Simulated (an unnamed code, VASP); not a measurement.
# CrSBr in two plane-wave programs

One calculation is typed for both programs; each brings its own data sets and cutoff. How far apart do they land? The structure shown is the end of the VASP relaxation below.

Program: the unnamed code. Level of theory: plane waves, with VASP 6.6.1 beside it; single point at LDA and band structure at LDA. Results are calculated unless marked as measured.

### 1. Starting point

The cell holds 6 atoms: 2 Br, 2 Cr and 2 S. Cell: a = 3.540 Å, b = 4.755 Å, c = 20.608 Å, α = 90.0°, β = 90.0°, γ = 90.0°. It derives from CrSBr. As first built, before any earlier steps moved the atoms (in the runner's words): kind sheets cut from a layered crystal; sheets 1. Vacuum lies along c.

As a file:

```xyz
6
Lattice="3.5405 0.0000 0.0000 0.0000 4.7555 0.0000 0.0000 0.0000 20.6079" Properties=species:S:1:pos:R:3
Br    1.7702    2.3777   13.0031
Br    0.0000    0.0000    7.6049
Cr    0.0000    2.3777   11.2770
Cr    1.7702    0.0000    9.3310
S     0.0000    0.0000   10.8669
S     1.7702    2.3777    9.7410
```

### 2. VASP: relaxation, LDA

This run makes the geometry at which the two programs are then compared.

Lines of VASP's logs that name or quote its potential files are left out.

File INCAR:

```
SYSTEM = CrSBr
PREC = Normal
ENCUT = 300
EDIFF = 1E-05
NELM = 120
ISMEAR = 0
SIGMA = 0.05
LREAL = .FALSE.
ALGO = Fast
GGA = CA
NBANDS = 28
ISPIN = 2
MAGMOM = 0 0 3 3 0 0
LMAXMIX = 4
LORBIT = 11
LWAVE = .FALSE.
LCHARG = .FALSE.
KPAR = 2
IBRION = 2
NSW = 40
ISIF = 2
EDIFFG = -0.03
POTIM = 0.4
MAXMIX = 40
IDIPOL = 3
LDIPOL = .TRUE.
DIPOL = 0.5 0.5 0.5
```

File POSCAR:

```
CrSBr
1.0
    3.5404561400      0.0000000000      0.0000000000
    0.0000000000      4.7554718500      0.0000000000
    0.0000000000      0.0000000000     20.6079277397
Br Cr S
2 2 2
Direct
    0.5000000000      0.5000000000      0.6360623880
    0.0000000000      0.0000000000      0.3639376120
    0.0000000000      0.5000000000      0.5493903630
    0.5000000000      0.0000000000      0.4506096370
    0.0000000000      0.0000000000      0.5287155500
    0.5000000000      0.5000000000      0.4712844500
```

File KPOINTS:

```
Automatic mesh
0
Gamma
7 5 1
0 0 0
```

The projector-augmented-wave data sets are Br, Cr and S (LDA family, release 64).

Started as:

```
$ mpirun -np 2 vasp_std
```

Numbers of over 12 decimals in the logs are rounded to 6 here.

Log:

```text
[banner, memory and clock lines left out]
running    2 mpi-ranks, on    1 nodes
 distrk:  each k-point on    1 cores,    2 groups
 distr:  one band on    1 cores,    1 groups

 POSCAR found type information on POSCAR BrCrS
 POSCAR found :  3 types and       6 ions
 LDA part: xc-table for (Slater(with rela. corr.)+CA(PZ))
 , standard interpolation
 POSCAR, INCAR and KPOINTS ok, starting setup
 FFT: planning ... GRIDC
 FFT: planning ... GRID_SOFT
 FFT: planning ... GRID
 WAVECAR not read
 entering main loop
       N       E                     dE             d eps       ncg     rms          rms(c)
DAV:   1     0.297022007921E+03    0.29702E+03   -0.96615E+03  1344   0.697E+02
DAV:   2     0.190787840289E+02   -0.27794E+03   -0.26471E+03  1500   0.229E+02
DAV:   3    -0.388761697205E+02   -0.57955E+02   -0.55903E+02  2112   0.106E+02
DAV:   4    -0.419680936563E+02   -0.30919E+01   -0.30247E+01  1940   0.301E+01
DAV:   5    -0.420440200125E+02   -0.75926E-01   -0.75624E-01  1972   0.477E+00    0.190E+01
RMM:   6    -0.402004853955E+02    0.18435E+01   -0.33340E+01  1350   0.555E+01    0.235E+01
RMM:   7    -0.380335360911E+02    0.21669E+01   -0.54051E+00  1348   0.235E+01    0.815E+00
RMM:   8    -0.381979343087E+02   -0.16440E+00   -0.19298E+00  1645   0.502E+00    0.349E+00
RMM:   9    -0.381844931772E+02    0.13441E-01   -0.16020E-01  1614   0.183E+00    0.101E+00
RMM:  10    -0.381887688728E+02   -0.42757E-02   -0.18158E-02  1663   0.812E-01    0.430E-01
RMM:  11    -0.381888056089E+02   -0.36736E-04   -0.39703E-03  1567   0.369E-01    0.220E-01
RMM:  12    -0.381891769223E+02   -0.37131E-03   -0.13997E-03  1569   0.176E-01    0.130E-01
RMM:  13    -0.381893953735E+02   -0.21845E-03   -0.29308E-04  1548   0.123E-01    0.470E-02
RMM:  14    -0.381895609730E+02   -0.16560E-03   -0.11152E-04  1267   0.490E-02    0.190E-02
RMM:  15    -0.381897009315E+02   -0.13996E-03   -0.41848E-05  1112   0.321E-02    0.117E-02
RMM:  16    -0.381897924133E+02   -0.91482E-04   -0.14125E-05   920   0.267E-02    0.921E-03
RMM:  17    -0.381899170785E+02   -0.12467E-03   -0.14711E-05   926   0.195E-02    0.622E-03
RMM:  18    -0.381900234676E+02   -0.10639E-03   -0.16823E-05   946   0.189E-02    0.381E-03
RMM:  19    -0.381900445321E+02   -0.21065E-04   -0.46104E-06   857   0.164E-02    0.216E-03
RMM:  20    -0.381900604212E+02   -0.15889E-04   -0.38414E-06   853   0.101E-02    0.104E-03
RMM:  21    -0.381900648728E+02   -0.44516E-05   -0.12547E-06   772   0.928E-03
   1 F= -.38190065E+02 E0= -.38190062E+02  d E =-.381901E+02  mag=     6.0000
[... from here on, the cycles between the ionic steps are left out ...]
   2 F= -.38228085E+02 E0= -.38228082E+02  d E =-.380203E-01  mag=     6.0000
   3 F= -.38260353E+02 E0= -.38260346E+02  d E =-.702877E-01  mag=     6.0000
   4 F= -.38260551E+02 E0= -.38260545E+02  d E =-.704863E-01  mag=     6.0000
   5 F= -.38264490E+02 E0= -.38264483E+02  d E =-.393892E-02  mag=     6.0000
   6 F= -.38267892E+02 E0= -.38267885E+02  d E =-.734074E-02  mag=     6.0000
   7 F= -.38270694E+02 E0= -.38270688E+02  d E =-.280192E-02  mag=     6.0001
   8 F= -.38271562E+02 E0= -.38271557E+02  d E =-.366968E-02  mag=     6.0001
 curvature:  -2.56 expect dE=-0.221E-03 dE for cont linesearch -0.990E-04
 ZBRENT: interpolating
 opt :   2.2535  next Energy=   -38.271638 (dE=-0.375E-02)
 bond charge predicted
       N       E                     dE             d eps       ncg     rms          rms(c)
DAV:   1    -0.382713341354E+02    0.23047E-03   -0.36601E-02  1392   0.848E-01    0.190E-01
RMM:   2    -0.382715601528E+02   -0.22602E-03   -0.94632E-04  1525   0.233E-01    0.725E-02
RMM:   3    -0.382715913627E+02   -0.31210E-04   -0.17241E-04  1365   0.774E-02    0.879E-02
RMM:   4    -0.382715962415E+02   -0.48788E-05   -0.20159E-05   945   0.365E-02
   9 F= -.38271596E+02 E0= -.38271592E+02  d E =-.370433E-02  mag=     6.0001
 curvature:  -1.98 expect dE=-0.654E-04 dE for cont linesearch -0.997E-05
 trial: gam= 0.02012 g(F)=  0.330E-04 g(S)=  0.000E+00 ort = 0.175E-03 (trialstep = 0.140E+01)
 search vector abs. value=  0.425E-04
 reached required accuracy - stopping structural energy minimisation
```

OUTCAR, selected parts (step 2):

```text
ion  position               nearest neighbor table
   1  0.500  0.500  0.636-   3 2.51   3 2.51
   2  0.000  0.000  0.364-   4 2.51   4 2.51
   3  0.000  0.500  0.549-   6 2.39   6 2.39   5 2.42   5 2.42   1 2.51   1 2.51
   4  0.500  0.000  0.451-   5 2.39   5 2.39   6 2.42   6 2.42   2 2.51   2 2.51
   5  0.000  0.000  0.529-   4 2.39   4 2.39   3 2.42   3 2.42
   6  0.500  0.500  0.471-   3 2.39   3 2.39   4 2.42   4 2.42

  LATTYP: Found a simple orthorhombic cell.
 ALAT       =     3.5404561400
 B/A-ratio  =     1.3431805570
 C/A-ratio  =     5.8206984990

 Subroutine GETGRP returns: Found  8 space group operations
 (whereof  4 operations were pure point group operations)

The static configuration has the point symmetry C_2v.
 The point group associated with its full space group is D_2h.

 Found     12 irreducible k-points:

   k-points           NKPTS =     12   k-points in BZ     NKDIM =     12   number of bands    NBANDS=     28

   dimension x,y,z NGX =    16 NGY =   20 NGZ =   90
   dimension x,y,z NGXF=    32 NGYF=   40 NGZF=  180

   ENCUT  =  300.0 eV  22.05 Ry    4.70 a.u.   5.00  6.72 29.10*2*pi/ulx,y,z

   NELECT =      38.0000    total number of electrons

 k-points in reciprocal lattice and weights: Automatic mesh
   0.00000000  0.00000000  0.00000000       0.029
   0.14285714  0.00000000  0.00000000       0.057
   0.28571429  0.00000000  0.00000000       0.057
   0.42857143  0.00000000  0.00000000       0.057
   0.00000000  0.20000000  0.00000000       0.057
   0.14285714  0.20000000  0.00000000       0.114
   0.28571429  0.20000000  0.00000000       0.114
   0.42857143  0.20000000  0.00000000       0.114
   0.00000000  0.40000000  0.00000000       0.057
   0.14285714  0.40000000  0.00000000       0.114
   0.28571429  0.40000000  0.00000000       0.114
   0.42857143  0.40000000  0.00000000       0.114

 dipolmoment           0.000000      0.000000     -0.000000 electrons x Angstroem

 average (electrostatic) potential at core
       1 -73.9874       2 -73.9874       3 -51.5208       4 -51.5208       5 -94.4755
       6 -94.4755

 E-fermi :  -2.3299

 spin component 1
 k-point     1 :       0.0000    0.0000    0.0000
  band No.  band energies     occupation
    ...
     18      -3.4956      1.00000
     19      -3.4315      1.00000
     20      -3.3974      1.00000
     21      -2.8327      1.00000
     22      -2.4364      0.99870
     23      -2.2097      0.00034
     24      -2.0479      0.00000
     25      -0.5705      0.00000
     26      -0.4950      0.00000
     27       2.0920      0.00000
    ...

 k-point     2 :       0.1429    0.0000    0.0000
  band No.  band energies     occupation
    ...
     18      -3.3797      1.00000
     19      -3.0909      1.00000
     20      -3.0749      1.00000
     21      -2.8093      1.00000
     22      -2.5359      1.00000
     23      -2.1461      0.00000
     24      -2.0902      0.00000
     25      -1.1410      0.00000
     26      -0.8833      0.00000
     27       2.5096      0.00000
    ...

 k-point     3 :       0.2857    0.0000    0.0000
  band No.  band energies     occupation
    ...
     18      -3.2822      1.00000
     19      -3.1014      1.00000
     20      -2.9496      1.00000
     21      -2.8074      1.00000
     22      -2.7386      1.00000
     23      -2.1993      0.00011
     24      -2.1207      0.00000
     25      -1.2166      0.00000
     26      -1.1007      0.00000
     27       2.8635      0.00000
    ...

 k-point     4 :       0.4286    0.0000    0.0000
  band No.  band energies     occupation
    ...
     18      -3.3555      1.00000
     19      -3.2904      1.00000
     20      -3.2206      1.00000
     21      -2.9320      1.00000
     22      -2.7808      1.00000
     23      -2.2107      0.00037
     24      -2.1609      0.00000
     25      -0.8219      0.00000
     26      -0.7839      0.00000
     27       2.7260      0.00000
    ...

 k-point     5 :       0.0000    0.2000    0.0000
  band No.  band energies     occupation
    ...
     18      -3.3284      1.00000
     19      -3.2336      1.00000
     20      -3.1878      1.00000
     21      -3.0304      1.00000
     22      -2.9818      1.00000
     23      -1.4783      0.00000
     24      -0.7849      0.00000
     25      -0.5121      0.00000
     26      -0.4172      0.00000
     27       2.4740      0.00000
    ...

 k-point     6 :       0.1429    0.2000    0.0000
  band No.  band energies     occupation
    ...
     18      -3.3719      1.00000
     19      -3.1306      1.00000
     20      -2.9941      1.00000
     21      -2.9870      1.00000
     22      -2.9097      1.00000
     23      -1.4650      0.00000
     24      -1.0517      0.00000
     25      -0.8084      0.00000
     26      -0.7678      0.00000
     27       2.7951      0.00000
    ...

  Total       -2.9588975     -4.1169644     -0.1064622      0.0000000      0.0000000      0.0000000
  in kB      -13.6632288    -19.0108063     -0.4916081      0.0000000      0.0000000      0.0000000
  external PRESSURE =     -11.0552144 kB  Pullay stress =       0.0000000 kB

  energy-cutoff  :      300.00
  volume of cell :      346.97
      direct lattice vectors                 reciprocal lattice vectors
     3.540456140  0.000000000  0.000000000     0.282449481  0.000000000  0.000000000
     0.000000000  4.755471850  0.000000000     0.000000000  0.210284075  0.000000000
     0.000000000  0.000000000 20.607927740     0.000000000  0.000000000  0.048525015

 POSITION                                       TOTAL-FORCE (eV/Angst)
 -----------------------------------------------------------------------------------
      1.77023      2.37774     13.00307         0.000000      0.000000     -0.003209
      0.00000      0.00000      7.60486         0.000000      0.000000      0.003209
      0.00000      2.37774     11.27697         0.000000      0.000000      0.002731
      1.77023      0.00000      9.33096         0.000000      0.000000     -0.002731
      0.00000      0.00000     10.86694         0.000000      0.000000      0.020247
      1.77023      2.37774      9.74099         0.000000      0.000000     -0.020247
 -----------------------------------------------------------------------------------
    total drift:                                0.000000      0.000000     -0.000000

  FREE ENERGIE OF THE ION-ELECTRON SYSTEM (eV)
  ---------------------------------------------------
  free  energy   TOTEN  =       -38.2715962415 eV

  energy  without entropy=      -38.2715870676  energy(sigma->0) =      -38.27159165

 reached required accuracy - stopping structural energy minimisation

 vacuum level on the upper side and lower side of the slab         3.356         3.356

 total charge
# of ion       s       p       d       tot
------------------------------------------
    1        1.614   3.228   0.024   4.866
    2        1.614   3.228   0.024   4.866
    3        0.387   0.547   4.288   5.222
    4        0.387   0.547   4.288   5.222
    5        1.332   2.396   0.000   3.727
    6        1.332   2.396   0.000   3.727
--------------------------------------------------
tot          6.665  12.342   8.623  27.631

 magnetization (x)
# of ion       s       p       d       tot
------------------------------------------
    1        0.001   0.019   0.007   0.027
    2        0.001   0.019   0.007   0.027
    3        0.039   0.041   2.798   2.879
    4        0.039   0.041   2.798   2.879
    5       -0.005  -0.082   0.000  -0.087
    6       -0.005  -0.082   0.000  -0.087
--------------------------------------------------
tot          0.070  -0.042   5.610   5.638

[... 6 further parts left out ...]
```

CONTCAR:

```
CrSBr
   1.00000000000000
     3.5404561399999999    0.0000000000000000    0.0000000000000000
     0.0000000000000000    4.7554718500000002    0.0000000000000000
     0.0000000000000000    0.0000000000000000   20.6079277396999991
  Br              Cr              S
     2     2     2
Direct
     0.5000000000000000    0.5000000000000000    0.6309741430000488
     0.0000000000000000    0.0000000000000000    0.3690258569999512
     0.0000000000000000    0.5000000000000000    0.5472152262692713
     0.5000000000000000    0.0000000000000000    0.4527847737307288
     0.0000000000000000    0.0000000000000000    0.5273183100457216
     0.5000000000000000    0.5000000000000000    0.4726816899542784
```

The data set Cr keeps the semicore shell frozen, which is cheaper and a little less accurate. The run keeps the 8 symmetry operations of its start, so it cannot find a distortion of lower symmetry.

[end of part 1 of 3]

[Lines on the potential files, build, host, timing and source positions are cut from VASP's logs without a mark.]

[Logs are printed without paths, hosts, clocks, repeated set-up lines and the standing remarks that a program may print on its own settings, such as how far it seeks lower states.]

[Hosts, paths, dates, database ids (printed as entryN), source tags and the programs' standing remarks are cut or masked in the printed files.]
